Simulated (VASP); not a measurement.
# A VASP study of Fe2O3 (Hematite) (PBEsol + U): structure first, properties next, part 2 of 2

Aim: relax Fe2O3 (Hematite) with PBEsol + U, compute its properties on that cell and hold them against experiment. The start is a cell from a database of measured crystal structures.

VASP 6.6.1; PBEsol, DFT+U (Fe d 4 eV), spin-polarised from a ferromagnetic start; plane waves and PAW (Fe, O).

Still holding for the runs below: The magnetic state follows from one typed start and may not be the lowest.

So far, gap on the k-mesh (eV): step 2 (relaxing cell and atoms (PBEsol + U)) 0.957; step 3 (density, ELF and potential (PBEsol + U)) 0.957.

**5. Total and projected DOS (PBEsol + U)**

A density of states needs more k-points than a total energy; ISMEAR = -5 takes tetrahedra, and LORBIT projects the states on the PAW spheres. The mesh is finer than in the run before.

Contents of INCAR:

```
SYSTEM = Fe2O3
PREC = Accurate
ENCUT = 520
EDIFF = 1E-06
NELM = 100
ISMEAR = -5
SIGMA = 0.05
LREAL = .FALSE.
ALGO = Normal
GGA = PS
NBANDS = 63
ISPIN = 2
MAGMOM = 4.336 4.336 4.336 4.336 0.37 0.37 0.37 0.37 0.37 0.37
LDAU = .TRUE.
LDAUTYPE = 2
LDAUL = 2 -1
LDAUU = 4 0
LDAUJ = 0 0
LDAUPRINT = 1
LASPH = .TRUE.
LMAXMIX = 4
LORBIT = 11
LWAVE = .FALSE.
LCHARG = .FALSE.
KPAR = 8
NEDOS = 2001
```

Contents of POSCAR:

```
Fe2O3
1.0
    2.5344226858      1.4632496199      4.5638943523
   -2.5344226858      1.4632496199      4.5638943523
    0.0000000000     -2.9264992398      4.5638943523
Fe O
4 6
Direct
    0.3536889577      0.3536889577      0.3536889577
    0.1463110423      0.1463110423      0.1463110423
    0.6463110423      0.6463110423      0.6463110423
    0.8536889577      0.8536889577      0.8536889577
    0.5540698214      0.9459301786      0.2500000000
    0.2500000000      0.5540698214      0.9459301786
    0.9459301786      0.2500000000      0.5540698214
    0.4459301786      0.0540698214      0.7500000000
    0.7500000000      0.4459301786      0.0540698214
    0.0540698214      0.7500000000      0.4459301786
```

Contents of KPOINTS:

```
Automatic mesh
0
Gamma
10 10 10
0 0 0
```

The projector-augmented-wave data sets are Fe and O (PBE family, release 64).

The run is started by

```sh
$ mpirun -np 8 vasp_std
```

The job ended after 4.8 min (8 MPI ranks of AMD EPYC 7R43, shared host; peak memory 7.7 GiB; 39 min of CPU time).

This step gave:

```
irreducible k-points           : 116
Fermi energy                   : 3.714 eV
pressure                       : 0.005860 GPa
conduction bottom at k         : -0.3, 0.3, 0
least direct gap at k          : -0.3, 0.3, 0
gap on the k-mesh              : 0.9522 eV
least direct gap on the k-mesh : 1.185 eV
```

The density of states has structure finer than the step of the table below, so its rows give means over 1 eV, whole bins alone (the curve runs from -12.0 to 8.84 eV). Peaks (eV: height): total down -3.2: 7.25, 2.0: 12.5, 2.1: 12.4, 3.6: 7.05; total up -7.5: 13.2, -6.5: 14.6, -6.1: 17.1, -0.4: 9.12; Fe d up -7.5: 9.72, -6.5: 13.2, -6.1: 16.0, -0.4: 2.41; Fe d down 1.3: 5.68, 2.0: 11.1, 2.1: 10.7, 2.6: 5.46; O p up -2.6: 2.39, -1.7: 3.13, -1.3: 2.80, -0.4: 5.55.

States under -12.0 eV and over 8.8 eV are left out. Table of density of states by energy, zero at the valence-band top; means over each step; 7 of 11 lines; values in states/eV/cell:

```csv
energy (eV),total down,total up,Fe d up,Fe d down,O p up,O p down,Fe p up
-9,0,0,0,0,0,0,0
-8,0,7.02,4.85,0,1.17,0,0.0855
-7,0,5.98,4.76,0,0.566,0,0.0705
-6,0.832,7.00,6.40,0.0699,0.179,0.371,0.0295
-5,3.48,1.27,0.414,0.401,0.443,1.60,0.0534
-4,3.87,3.34,0.880,0.795,1.34,1.86,0.215
-3,4.13,3.42,0.580,1.00,1.76,2.11,0.249
-2,4.04,3.60,0.524,0.499,2.13,2.37,0.190
-1,1.66,3.89,0.814,0.162,2.35,1.06,0.0989
0,0,2.48,0.672,0,1.51,0,0.0229
1,2.64,0,0,2.32,0,0.0676,0
2,9.62,0,0,8.36,0,0.533,0
3,5.49,0,0,4.01,0,0.997,0
4,2.25,0.0105,0,1.47,4.3e-4,0.620,2.3e-5
5,0.0110,0.108,2.9e-4,8.3e-5,0.0122,4.9e-4,0.00251
6,0.107,0.242,0.00252,0.00144,0.0432,0.0126,0.0102
7,0.236,0.481,0.00810,0.00497,0.103,0.0433,0.0311
8,0.477,1.00,0.0243,0.0131,0.199,0.104,0.101
```

The gap on this mesh is 0.95 eV. In the top eV of the valence band the largest shares in the PAW spheres are O p 61 % and Fe d 25 %; in the lowest eV of the conduction band, Fe d 88 %. The rest lies in smaller channels or between the spheres.

**6. Vibrations at Γ (PBEsol + U)**

Zone-centre modes test whether the atoms sit at a minimum within this cell. IBRION = 6 takes the force constants from differences of forces between displaced cells, so the forces must be tight.

Changes to INCAR since step 5:

```diff
@@ -3,5 +3,5 @@
 ENCUT = 520
-EDIFF = 1E-06
+EDIFF = 1E-08
 NELM = 100
-ISMEAR = -5
+ISMEAR = 0
 SIGMA = 0.05
@@ -10,3 +10,3 @@
 GGA = PS
-NBANDS = 63
+NBANDS = 49
 ISPIN = 2
@@ -25,2 +25,6 @@
 KPAR = 8
-NEDOS = 2001
+IBRION = 6
+NFREE = 2
+POTIM = 0.015
+ISIF = 2
+NSW = 1
```

POSCAR is that of step 5.

Contents of KPOINTS:

```
Automatic mesh
0
Gamma
7 7 7
0 0 0
```

The run is started by

```sh
$ mpirun -np 8 vasp_std
```

Elapsed: 36 min, on 8 MPI ranks; peak memory 15 GiB.

The last energy, forces, stress and levels in OUTCAR belong to the last displaced cell, not to the cell of POSCAR.

This step gave:

* bands: 49
* irreducible k-points: 44
* pressure of the cell: 0.03824 GPa
* largest force of the cell: 0.009084 eV/Å

Transverse limit, no LO-TO splitting. Modes at Γ, with each element's share of the kinetic energy:

```csv
mode,frequency (cm⁻¹),symmetry,Fe %,O %
1,-0.1,acoustic,70,30
2,-0.1,acoustic,70,30
3,0.0,acoustic,70,30
4,173.0,A2g,98,2
5,226.8,A1g,98,2
6,229.1,Eu,95,5
7,229.1,Eu,95,5
8,234.0,Eg,97,3
9,234.0,Eg,97,3
10,269.7,A2u,26,74
11,273.3,Eg,2,98
12,273.3,Eg,2,98
13,296.3,Eu,20,80
14,296.3,Eu,20,80
15,306.9,Eg,76,24
16,306.9,Eg,76,24
17,349.7,A1u,100,0
18,388.6,A2g,1,99
19,402.0,Eg,24,76
20,402.0,Eg,24,76
21,419.4,Eu,10,90
22,419.4,Eu,10,90
23,480.0,A2u,4,96
24,494.8,A1g,2,98
25,494.9,Eu,5,95
26,494.9,Eu,5,95
27,574.3,Eg,3,97
28,574.3,Eg,3,97
29,580.7,A1u,0,100
30,652.9,A2g,0,100
```

Displacements in mode 4 (173.0 cm⁻¹), the largest set to 1:
```
Fe1  0.00  0.00  1.00
Fe2  0.00  0.00  1.00
Fe3  0.00  0.00 -1.00
Fe4  0.00  0.00 -1.00
O5   0.00  0.20  0.04
O6  -0.17 -0.10  0.04
O7   0.17 -0.10  0.04
O8   0.00 -0.20 -0.04
O9   0.17  0.10 -0.04
O10 -0.17  0.10 -0.04
```

Displacements in mode 5 (226.8 cm⁻¹), the largest set to 1:
```
Fe1  0.00  0.00  1.00
Fe2  0.00  0.00 -1.00
Fe3  0.00  0.00 -1.00
Fe4  0.00  0.00  1.00
O5  -0.23  0.00  0.00
O6   0.12 -0.20  0.00
O7   0.12  0.20  0.00
O8   0.23  0.00  0.00
O9  -0.12  0.20  0.00
O10 -0.12 -0.20  0.00
```

The three acoustic modes lie within 0.1 cm⁻¹ of zero, and all others are real. By the characters of their eigenvectors the optical modes sort into (cm⁻¹) Raman active: A1g 227, Eg 234, Eg 273, Eg 307, Eg 402, A1g 495, Eg 574; infrared active: Eu 229, A2u 270, Eu 296, Eu 419, A2u 480, Eu 495; silent: A2g 173, A1u 350, A2g 389, A1u 581, A2g 653. With a centre of inversion no mode is active in both.

**7. Optical spectrum (PBEsol + U)**

LOPTICS sums transitions from filled to empty bands. The mesh is finer than in the run before. NBANDS is raised for it.

Changes to INCAR since step 6:

```diff
@@ -3,3 +3,3 @@
 ENCUT = 520
-EDIFF = 1E-08
+EDIFF = 1E-06
 NELM = 100
@@ -10,3 +10,3 @@
 GGA = PS
-NBANDS = 49
+NBANDS = 114
 ISPIN = 2
@@ -25,6 +25,4 @@
 KPAR = 8
-IBRION = 6
-NFREE = 2
-POTIM = 0.015
-ISIF = 2
-NSW = 1
+LOPTICS = .TRUE.
+NEDOS = 1500
+CSHIFT = 0.1
```

POSCAR is that of step 6.

Contents of KPOINTS:

```
Automatic mesh
0
Gamma
10 10 10
0 0 0
```

The run is started by

```sh
$ mpirun -np 8 vasp_std
```

Wall time 13 min (8 MPI ranks); peak memory 27 GiB.

These are independent-particle spectra without excitons or local fields, and fine structure depends on the mesh and on CSHIFT.

This step gave:

```
SCF cycles                     : 16
bands                          : 114
irreducible k-points           : 116
Fermi energy                   : 3.924 eV
pressure                       : 0.01807 GPa
gap on the k-mesh              : 0.9519 eV
least direct gap on the k-mesh : 1.184 eV
```

Imaginary dielectric function against photon energy; read off at these points:

```csv
photon energy (eV),xx,zz
0.0,0,0
1.0,0.0914,0.0898
2.0,0.668,0.791
2.8,7.14,6.22
3.0,7.07,7.01
4.0,6.20,5.09
4.4,6.76,5.55
5.0,5.98,5.63
6.0,4.08,3.19
7.0,2.82,2.84
8.0,1.90,1.60
9.0,1.88,1.73
10.0,1.71,1.70
11.0,1.64,1.70
12.0,1.86,1.83
13.0,2.33,2.23
14.0,2.15,2.35
15.0,2.58,3.13
16.0,2.67,2.24
17.0,2.13,2.74
18.0,2.14,2.35
19.0,1.90,1.73
20.0,1.45,1.49
21.0,1.15,1.17
22.0,0.901,1.02
23.0,0.748,0.695
24.0,0.599,0.590
```

The real dielectric function by photon energy:

```csv
photon energy (eV),xx,zz
0,6.92,6.59
1,7.33,6.98
2,9.69,9.46
3,7.03,6.62
4,4.22,4.08
5,1.66,1.89
6,0.461,0.831
7,0.747,0.846
8,0.935,1.05
9,1.40,1.89
10,1.41,1.72
11,1.61,1.80
12,2.08,2.04
13,1.83,2.07
14,1.52,1.90
15,1.24,1.09
16,0.786,0.730
17,0.347,0.740
18,0.360,0.0732
19,-0.0237,-0.0865
20,-0.228,-0.196
21,-0.179,-0.238
22,-0.0761,-0.0360
23,0.0645,0.00870
24,0.182,0.180
```

**8. Electric field gradients (PBEsol + U)**

Field gradients probe how far the charge around each nucleus departs from cubic symmetry; LASPH keeps the non-spherical terms inside the spheres.

Changes to INCAR since step 7:

```diff
@@ -3,3 +3,3 @@
 ENCUT = 520
-EDIFF = 1E-06
+EDIFF = 1E-07
 NELM = 100
@@ -10,3 +10,3 @@
 GGA = PS
-NBANDS = 114
+NBANDS = 49
 ISPIN = 2
@@ -25,4 +25,2 @@
 KPAR = 8
-LOPTICS = .TRUE.
-NEDOS = 1500
-CSHIFT = 0.1
+LEFG = .TRUE.
```

POSCAR is that of step 7.

Contents of KPOINTS:

```
Automatic mesh
0
Gamma
7 7 7
0 0 0
```

The run is started by

```sh
$ mpirun -np 8 vasp_std
```

It took 2.2 min on 8 MPI ranks; peak memory 3.7 GiB.

Numbers from this step:

| Property | Result |
| --- | --- |
| SCF cycles | 20 |
| bands | 49 |
| irreducible k-points | 44 |
| Fermi energy | 4.004 eV |
| pressure | 0.03801 GPa |
| conduction bottom at k | -0.2857, 0.2857, 0 |
| least direct gap at k | -0.2857, 0.2857, 0 |
| gap on the k-mesh | 0.9570 eV |
| least direct gap on the k-mesh | 1.19 eV |

Electric field gradients, by row:

```csv
atom,Vxx (V/Å²),Vyy (V/Å²),Vzz (V/Å²),asymmetry
Fe1,-8.484,-8.484,16.97,0
Fe2,-8.484,-8.484,16.97,0
Fe3,-8.484,-8.484,16.97,0
Fe4,-8.484,-8.484,16.97,0
O5,21.45,9.49,-30.94,0.386
O6,21.45,9.49,-30.94,0.386
O7,21.45,9.49,-30.94,0.386
O8,21.45,9.49,-30.94,0.386
O9,21.45,9.49,-30.94,0.386
O10,21.45,9.49,-30.94,0.386
```

The largest gradient, -30.94 V/Å², sits on O5 and like sites; times the quadrupole moment of a nucleus that has one, it gives the coupling that NMR and NQR see.

**9. Core levels (PBEsol + U)**

Core levels shift with the potential at each site, so they tell like atoms on unlike sites apart.

Changes to INCAR since step 8:

```diff
@@ -3,3 +3,3 @@
 ENCUT = 520
-EDIFF = 1E-07
+EDIFF = 1E-06
 NELM = 100
@@ -25,2 +25,2 @@
 KPAR = 8
-LEFG = .TRUE.
+ICORELEVEL = 1
```

POSCAR is that of step 8.

KPOINTS is that of step 8.

The run is started by

```sh
$ mpirun -np 8 vasp_std
```

Wall time 97 s (8 MPI ranks); peak memory 3.7 GiB; 13 min of CPU time.

These are scalar-relativistic Kohn-Sham levels of the ground state, with no core hole, so they are not binding energies.

Numbers from this step:

```
SCF cycles                                        : 17
Fermi energy                                      : 4.007 eV
pressure                                          : 0.04150 GPa
moment of the cell, from the last line of the log : 20.00 μB
gap on the k-mesh                                 : 0.9568 eV
least direct gap on the k-mesh                    : 1.190 eV
```

Kohn-Sham core levels. Core levels, by row:

```csv
atom,shell,level below the valence-band top (eV)
Fe1,1s,6994
Fe1,2s,815.6
Fe1,2p,694.3
Fe1,3s,88.98
Fe1,3p,54.96
Fe2,1s,6994
Fe2,2s,815.6
Fe2,2p,694.3
Fe2,3s,88.98
Fe2,3p,54.96
Fe3,1s,6994
Fe3,2s,815.6
Fe3,2p,694.3
Fe3,3s,88.98
Fe3,3p,54.96
Fe4,1s,6994
Fe4,2s,815.6
Fe4,2p,694.3
Fe4,3s,88.98
Fe4,3p,54.96
O5,1s,505.1
O6,1s,505.1
O7,1s,505.1
O8,1s,505.1
O9,1s,505.1
O10,1s,505.1
```

Atoms of one element give levels within 0.1 eV of each other.

**10. Ionic relaxation at fixed cell (PBEsol + U), changed input**

This run is made with a changed input; what comes of it follows.

Changes to INCAR since step 9:

```diff
@@ -1,6 +1,6 @@
 SYSTEM = Fe2O3
-PREC = Accurate
-ENCUT = 520
+PREC = Low
+ENCUT = 220
 EDIFF = 1E-06
-NELM = 100
+NELM = 96
 ISMEAR = 0
@@ -25,2 +25,5 @@
 KPAR = 8
-ICORELEVEL = 1
+IBRION = 2
+NSW = 30
+ISIF = 2
+EDIFFG = -0.01
```

POSCAR is that of step 9.

KPOINTS is that of step 9.

The run is started by

```sh
$ mpirun -np 8 vasp_std
```

It took 48 s on 8 MPI ranks; peak memory 1.3 GiB; 6.3 min of CPU time.

Convergence was reached, but on settings outside the sound range, so the numbers are no properties of the crystal.

The fault in the input: cutoff too low (ENCUT = 220 and PREC = "Low"). Raise ENCUT.

**11. Results**

| Quantity | Value |
| --- | --- |
| relaxed volume | 10.16 Å³/atom |
| relaxed conventional cell a, b, c | 5.069, 5.069, 13.692 Å; angles 90.0, 90.0, 120.0° |
| space group after relaxing, within 0.02 Å | R-3c (No. 167) |
| moment of the cell (10×10×10 mesh) | 20 μB |
| largest site moment (10×10×10 mesh) | 4.34 μB on Fe1 |
| band gap | 0.952 eV, indirect (least direct gap of that run 1.18 eV) |
| gap among the points of the DOS mesh alone, an upper bound | 0.952 eV |
| highest zone-centre mode | 653 cm⁻¹ |
| strongest peak of ε2, mean over directions | 2.92 eV |
| ε1 at zero frequency, no local fields, mean | 6.81 |
| largest field gradient Vzz | -30.94 V/Å² on O5 |
| shallowest level of the frozen cores | Fe1 3p, 55.0 eV deep |

In words: With PBEsol + U, Fe2O3 (Hematite) relaxes to 10.16 Å³/atom in space group R-3c, has an indirect gap of 0.952 eV and keeps moments of up to 4.34 μB (10×10×10 mesh). Against the listed cell the volume lies +0.6 % (a +0.6 %, c -0.6 %). Band structure (PBEsol + U), spin up: The path shows a direct gap of 4.13 eV (valence top at Γ, conduction bottom at Γ). Band structure (PBEsol + U), spin down: The path shows an indirect gap of 1.90 eV (valence top at Γ, conduction bottom between Γ and X). The least direct gap is 2.16 eV. Vibrations at Γ (PBEsol + U): The highest mode in this list at Γ, 652.9 cm⁻¹, is mostly motion of O (100 % of the kinetic energy). Semilocal functionals usually underestimate gaps. Only the typed magnetic starts were tried, so the magnetic ground state may differ and with it the other results. Only ferromagnetic starts were used, while the crystal orders antiferromagnetically, so what depends on the order belongs to another state. Modes at Γ alone can't show that the crystal is stable at other wave vectors, and the LO-TO splitting is not included. No search among competing phases was made, and a listed structure need not be the one stable at ambient conditions. All values are for a static lattice at zero temperature.

Calculation against experiment:

| quantity | measured | PBEsol, DFT+U |
| --- | --- | --- |
| lattice constant c (Å) | 13.7438 | 13.692 (-0.4 %) |
| band gap (least gap) (eV) | 2.03 | 0.95 (-1.08 eV) |
| Raman mode, A1g(1) (cm⁻¹) | 225 | 227 (+0.8 %) |
| Raman mode, A1g(2) (cm⁻¹) | 500 | 495 (-1.0 %) |

Measured values from pmc:10304495 (2023), pmc:11547885 (2024) and arxiv:1904.07299 (2019).

**Verdict.** The lattice constant c is off by -0.4 %. The band gap is off by -1.08 eV. Local and semilocal functionals usually give gaps below the measured ones. An optical gap can lie under the band gap by the exciton's binding. Zero-point and thermal motion shift the measured gap. The Raman mode is off by +0.8 %. The Raman mode is off by -1.0 %. 4 further measured lines are left out: they lack a usable label, or no computed mode of their label or degeneracy could be paired (by label, or within 15 % without labels). The runs are ferromagnetic and the sample is antiferromagnetic, so the match is not graded. Zero-point motion and thermal expansion are not in the computed lattice constants and Raman mode.

[Lines on the potential files, build, host, timing and source positions are cut from VASP's logs without a mark.]

[Logs are printed without paths, hosts, clocks, repeated set-up lines and the standing remarks that a program may print on its own settings, such as how far it seeks lower states.]

[Hosts, paths, dates, database ids (printed as entryN), source tags and the programs' standing remarks are cut or masked in the printed files.]

[A measured line is paired with the nearest computed mode of its activity, which favours agreement.]

[In band tables of VASP the shares of atoms and orbitals are scaled to a sum of 1 inside the atoms' spheres.]
